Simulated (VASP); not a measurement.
# ZrZn (Pm-3m) in VASP: elastic constants with PBEsol

Aim: the elastic constants of ZrZn with PBEsol.

Program: VASP 6.6.1. These are calculated values, not measurements. Logs are shortened: lines on timing, memory, paths and dates and some standing lists are left out, and cuts for length are marked.

## Step 1: The cell of the first run

It takes space group Pm-3m (No. 221, cubic). Conventional cell: a = 3.292 Å, b = 3.292 Å, c = 3.292 Å, α = 90.00°, β = 90.00°, γ = 90.00°. Zr (site symmetry m-3m) has 8 Zn at 2.85 Å and 6 Zr at 3.29 Å within 3.8 Å. Zn (site symmetry m-3m) has 8 Zr at 2.85 Å and 6 Zn at 3.29 Å within 3.8 Å.

## Step 2: Elastic constants, PBEsol

INCAR reads:

```
PREC = Accurate
ENCUT = 600
EDIFF = 1E-8
ISMEAR = -1
SIGMA = 0.05
LREAL = False
LASPH = True
NELM = 80
ALGO = Normal
ISIF = 3
LWAVE = False
LCHARG = True
GGA = PS
IBRION = 6
NFREE = 2
POTIM = 0.015
NSW = 1
```

KPOINTS reads:

```
Automatic mesh
0
Gamma
  12 12 12
```

POSCAR reads:

```
ZrZn
1.0
    3.2923436513      0.0000000000      0.0000000000
    0.0000000000      3.2923436513      0.0000000000
    0.0000000000      0.0000000000      3.2923436513
Zr Zn
1 1
Direct
    0.5000000000      0.5000000000      0.5000000000
    0.0000000000      0.0000000000      0.0000000000
```

Potentials or basis: VASP PAW PBE potentials, release 64 (Zr_sv, Zn).

Launch:

```bash
$ cat potpaw_PBE.64/Zr_sv/POTCAR potpaw_PBE.64/Zn/POTCAR > POTCAR
$ mpirun -np 1 vasp_std > vasp.out
```

OUTCAR:

```text
PREC = Accurate
   ENCUT = 600
   EDIFF = 1E-8
   ISMEAR = -1
   LREAL = False
   LASPH = True
   NELM = 80
   ISIF = 3
   GGA = PS
   IBRION = 6
   NFREE = 2
   POTIM = 0.015
   NSW = 1

 ion  position               nearest neighbor table
   1  0.500  0.500  0.500-   2 2.85   2 2.85   2 2.85   2 2.85   2 2.85   2 2.85   2 2.85   2 2.85

   2  0.000  0.000  0.000-   1 2.85   1 2.85   1 2.85   1 2.85   1 2.85   1 2.85   1 2.85   1 2.85

  LATTYP: Found a simple cubic cell.
 ALAT       =     3.2923436513

  Lattice vectors:

 A1 = (   3.2923436513,   0.0000000000,   0.0000000000)
 A2 = (   0.0000000000,   3.2923436513,   0.0000000000)
 A3 = (   0.0000000000,   0.0000000000,   3.2923436513)

Analysis of symmetry for initial positions (statically):
=====================================================================
 Subroutine PRICEL returns:
 Original cell was already a primitive cell.

 Routine SETGRP: Setting up the symmetry group for a
 simple cubic supercell.

 Subroutine GETGRP returns: Found 48 space group operations
 (whereof 48 operations were pure point group operations)
 out of a pool of 48 trial point group operations.

The static configuration has the point symmetry O_h .

Analysis of symmetry for dynamics (positions and initial velocities):
=====================================================================
 Subroutine PRICEL returns:
 Original cell was already a primitive cell.

 Routine SETGRP: Setting up the symmetry group for a
 simple cubic supercell.

 Subroutine GETGRP returns: Found 48 space group operations
 (whereof 48 operations were pure point group operations)
 out of a pool of 48 trial point group operations.

The dynamic configuration has the point symmetry O_h .

 Subroutine INISYM returns: Found 48 space group operations
 (whereof 48 operations are pure point group operations),
 and found     1 'primitive' translations

----------------------------------------------------------------------------------------

                                     Primitive cell

  volume of cell :      35.6874

  direct lattice vectors                    reciprocal lattice vectors
     3.292343651  0.000000000  0.000000000     0.303735000  0.000000000  0.000000000
     0.000000000  3.292343651  0.000000000     0.000000000  0.303735000  0.000000000
     0.000000000  0.000000000  3.292343651     0.000000000  0.000000000  0.303735000

  length of vectors
     3.292343651  3.292343651  3.292343651     0.303735000  0.303735000  0.303735000

  position of ions in fractional coordinates (direct lattice)
     0.500000000  0.500000000  0.500000000
     0.000000000  0.000000000  0.000000000

  ion indices of the primitive-cell ions
   primitive index   ion index
                 1           1
                 2           2

----------------------------------------------------------------------------------------

 KPOINTS: Automatic mesh

Automatic generation of k-mesh.
 Grid dimensions read from file:
 generate k-points for:   12   12   12

 Generating k-lattice:

  Cartesian coordinates                     Fractional coordinates (reciprocal lattice)
     0.025311250  0.000000000  0.000000000     0.083333333  0.000000000  0.000000000
     0.000000000  0.025311250  0.000000000     0.000000000  0.083333333  0.000000000
     0.000000000  0.000000000  0.025311250     0.000000000  0.000000000  0.083333333

  Length of vectors
     0.025311250  0.025311250  0.025311250

  Shift w.r.t. Gamma in fractional coordinates (k-lattice)
     0.000000000  0.000000000  0.000000000

 Subroutine IBZKPT returns following result:
 ===========================================

 Found     84 irreducible k-points:

 Following reciprocal coordinates:
            Coordinates               Weight
  0.000000  0.000000  0.000000      1.000000
  0.083333  0.000000  0.000000      6.000000
  0.166667  0.000000  0.000000      6.000000
  0.250000  0.000000  0.000000      6.000000
  0.333333  0.000000  0.000000      6.000000
  0.416667  0.000000  0.000000      6.000000
[... 16 lines left out ...]
  0.333333  0.333333  0.000000     12.000000
[... 32 lines left out ...]
   NUPDOWN=      -1.0000    fix difference up-down
   EMIN   =  10.00;   EMAX   =-10.00  energy-range for DOS
   EFERMI =   0.00;   METHOD = LEGACY
   ISMEAR =    -1;   SIGMA  =   0.05  broadening in eV -4-tet -1-fermi 0-gaus
   EFERMI_NEDOS =   21; number of points for ismear=-14 and -15
   IALGO  =     38    algorithm
   IMIX   =      4    mixing-type and parameters
     AMIX     =   0.40;   BMIX     =  1.00
     AMIX_MAG =   1.60;   BMIX_MAG =  1.00
  volume/ion in A,a.u.               =      17.84       120.42
  Fermi-wavevector in a.u.,A,eV,Ry     =   1.434300  2.710435 27.990141  2.057217
  Thomas-Fermi vector in A             =   2.553724
   LORBIT       =      0    0 simple, 1 ext, 2 COOP (PROOUT), +10 PAW based schemes
   GGA     = PS    functional components
   LHFCALC =     F    Hartree Fock is set to
   AEXX    =    0.0000 exact exchange contribution
   IVDW    =     0    specifies the selected vdW correction
   LEPSILON=     F    determine dielectric tensor
   LRPA    =     F    only Hartree local field effects (RPA)
 finite differences with symmetry
 non-spin polarized calculation
  energy-cutoff  :      600.00
  volume of cell :       35.69
 maximum number of plane-waves:      1213
 NGX is ok and might be reduce to    28
   NGX = 13   NGY = 13   NGZ = 13

--------------------------------------- Ionic step        1  -------------------------------------------

 number of electron      24.0000014 magnetization

 Free energy of the ion-electron system (eV)
  ---------------------------------------------------
  ext. energy  EPLUGINS =         0.00000000
  ---------------------------------------------------
  free energy    TOTEN  =       -11.26780717 eV

  energy without entropy =      -11.26470223  energy(sigma->0) =      -11.26625470

------------------------ aborting loop because EDIFF is reached ----------------------------------------

  FORCE on cell =-STRESS in cart. coord.  units (eV):
  Direction    XX          YY          ZZ          XY          YZ          ZX
  --------------------------------------------------------------------------------------
  -------------------------------------------------------------------------------------
  Total        0.0536123      0.0536123      0.0536123      0.0000000      0.0000000     -0.0000000
  in kB        2.4069092      2.4069092      2.4069092      0.0000000      0.0000000     -0.0000000
  external PRESSURE =       2.4069092 kB  Pullay stress =       0.0000000 kB
[... 89 lines left out ...]
  FREE ENERGIE OF THE ION-ELECTRON SYSTEM (eV)
  ---------------------------------------------------
  free  energy   TOTEN  =       -11.2629713958 eV

  energy  without entropy=      -11.2596735813  energy(sigma->0) =      -11.26132249

[... ionic steps 4 to 14 ...]

--------------------------------------- Ionic step       15  -------------------------------------------

 number of electron      24.0000014 magnetization

------------------------ aborting loop because EDIFF is reached ----------------------------------------
[... 67 lines left out ...]
--------------------------------------- Ionic step       17  -------------------------------------------

 number of electron      24.0000011 magnetization

 Free energy of the ion-electron system (eV)
  ---------------------------------------------------
  ext. energy  EPLUGINS =         0.00000000
  ---------------------------------------------------
  free energy    TOTEN  =       -11.26729003 eV

  energy without entropy =      -11.26418672  energy(sigma->0) =      -11.26573838

 E-fermi :   7.0439     XC(G=0): -11.7859

 val. band max:        7.0065474835   @ k =   0.3333   0.0000   0.5000
 cond. band min:       7.1128806292   @ k =   0.0833   0.5000   0.1667
 fundamental gap:      0.1063331457
 Fermi energy:         7.0439100409

 k-point     1 :       0.0000    0.0000    0.0000
  band No.  band energies     occupation
      1     -41.6873      2.00000
      2     -19.5655      2.00000
      3     -19.5654      2.00000
      4     -19.5654      2.00000
      5      -1.0214      2.00000
      6      -0.3616      2.00000
[... 433 lines left out ...]
      3     -19.8435      2.00000
      4     -19.4991      2.00000
      5      -0.2959      2.00000
      6      -0.2539      2.00000
[... 8 lines left out ...]
     15       9.4403      0.00000
     16      11.9642      0.00000

 [... further k-points ...]

------------------------ aborting loop because EDIFF is reached ----------------------------------------

  FORCE on cell =-STRESS in cart. coord.  units (eV):
  Direction    XX          YY          ZZ          XY          YZ          ZX
  --------------------------------------------------------------------------------------
  -------------------------------------------------------------------------------------
  Total        0.0545659      0.0553353      0.0553353      0.0000000      0.0000000      0.0000000
  in kB        2.4497181      2.4842613      2.4842613      0.0000000      0.0000000      0.0000000
  external PRESSURE =       2.4727469 kB  Pullay stress =       0.0000000 kB
[... 17 lines left out ...]
  FREE ENERGIE OF THE ION-ELECTRON SYSTEM (eV)
  ---------------------------------------------------
  free  energy   TOTEN  =       -11.2672900344 eV

  energy  without entropy=      -11.2641867193  energy(sigma->0) =      -11.26573838

 INTERNAL STRAIN TENSORS FROM STRAINED CELLS
 ============================================

 INTERNAL STRAIN TENSOR FOR ION    1 for displacements in x,y,z  (eV/Angst):
          X           Y           Z          XY          YZ          ZX
  --------------------------------------------------------------------------------
  x     0.00000     0.00000     0.00000     0.00000     0.00000     0.00000
  y     0.00000     0.00000     0.00000     0.00000     0.00000     0.00000
  z     0.00000     0.00000     0.00000     0.00000     0.00000     0.00000

 INTERNAL STRAIN TENSORS FROM DISPLACED ATOMS
 ============================================

 INTERNAL STRAIN TENSOR FOR ION    1 for displacements in x,y,z  (eV/Angst):
          X           Y           Z          XY          YZ          ZX
  --------------------------------------------------------------------------------
  x     0.00000     0.00000     0.00000     0.00000     0.00000     0.00000
  y     0.00000     0.00000     0.00000     0.00000     0.00000     0.00000
  z     0.00000     0.00000     0.00000     0.00000     0.00000     0.00000

 INTERNAL STRAIN TENSOR FOR ION    2 for displacements in x,y,z  (eV/Angst):
          X           Y           Z          XY          YZ          ZX
  --------------------------------------------------------------------------------
  x     0.00000     0.00000     0.00000     0.00000     0.00000     0.00000
  y     0.00000     0.00000     0.00000     0.00000     0.00000     0.00000
  z     0.00000     0.00000     0.00000     0.00000     0.00000     0.00000

 Eigenvectors and eigenvalues of the dynamical matrix
 ----------------------------------------------------

   1 f  =    5.419474 THz    34.051559 2PiTHz  180.774194 cm-1    22.413133 meV
             X         Y         Z           dx          dy          dz
      1.646172  1.646172  1.646172     0.645820    0.000000    0.000000
      0.000000  0.000000  0.000000    -0.763489   -0.000000    0.000000
[... 21 lines left out ...]
   6 f/i=    0.002415 THz     0.015171 2PiTHz    0.080542 cm-1     0.009986 meV
             X         Y         Z           dx          dy          dz
      1.646172  1.646172  1.646172    -0.015143   -0.152195   -0.748013
      0.000000  0.000000  0.000000    -0.012809   -0.128739   -0.632729

--------------------------------------------------------------------------------------------------------

 ELASTIC MODULI CONTR FROM IONIC RELAXATION (kBar)
 Direction    XX          YY          ZZ          XY          YZ          ZX
 --------------------------------------------------------------------------------
 XX           0.0000      0.0000      0.0000      0.0000      0.0000      0.0000
 YY           0.0000      0.0000      0.0000      0.0000      0.0000      0.0000
 ZZ           0.0000      0.0000      0.0000      0.0000      0.0000      0.0000
 XY           0.0000      0.0000      0.0000      0.0000      0.0000      0.0000
 YZ           0.0000      0.0000      0.0000      0.0000      0.0000      0.0000
 ZX           0.0000      0.0000      0.0000      0.0000      0.0000      0.0000
 --------------------------------------------------------------------------------

 TOTAL ELASTIC MODULI (kBar)
 Direction    XX          YY          ZZ          XY          YZ          ZX
 --------------------------------------------------------------------------------
 XX        1561.9565   1004.6020   1004.6020     -0.0000      0.0000      0.0000
 YY        1004.6020   1561.9565   1004.6020      0.0000     -0.0000      0.0000
 ZZ        1004.6020   1004.6020   1561.9565      0.0000      0.0000     -0.0000
 XY          -0.0000      0.0000      0.0000    775.3390      0.0000      0.0000
 YZ           0.0000     -0.0000      0.0000      0.0000    775.3390      0.0000
 ZX           0.0000      0.0000     -0.0000      0.0000      0.0000    775.3390
 --------------------------------------------------------------------------------
```

Run time: 66 min. Hardware: 1 thread of Intel Xeon 8259CL, shared host; peak memory 0.7 GiB.

Results:

- Elastic constants C11, C12, C44: 156, 100, 78 GPa
- Voigt bulk modulus: 119 GPa
- Highest phonon frequency at Γ: 181 cm⁻¹

Phonon frequencies in cm⁻¹ (negative: imaginary):
```
              q point        frequencies
(0.000, 0.000, 0.000)  0 0 0 181 181 181
```

Elastic tensor in Voigt notation (GPa, in the Cartesian axes of the cell as first typed):
```
156 100 100   0   0   0
100 156 100   0   0   0
100 100 156   0   0   0
  0   0   0  78   0   0
  0   0   0   0  78   0
  0   0   0   0   0  78
```

Clamped-ion elastic tensor (GPa):
```
156 100 100   0   0   0
100 156 100   0   0   0
100 100 156   0   0   0
  0   0   0  78   0   0
  0   0   0   0  78   0
  0   0   0   0   0  78
```

Caveat: the PAW data sets were made with another functional, which shifts forces and pressure a little.
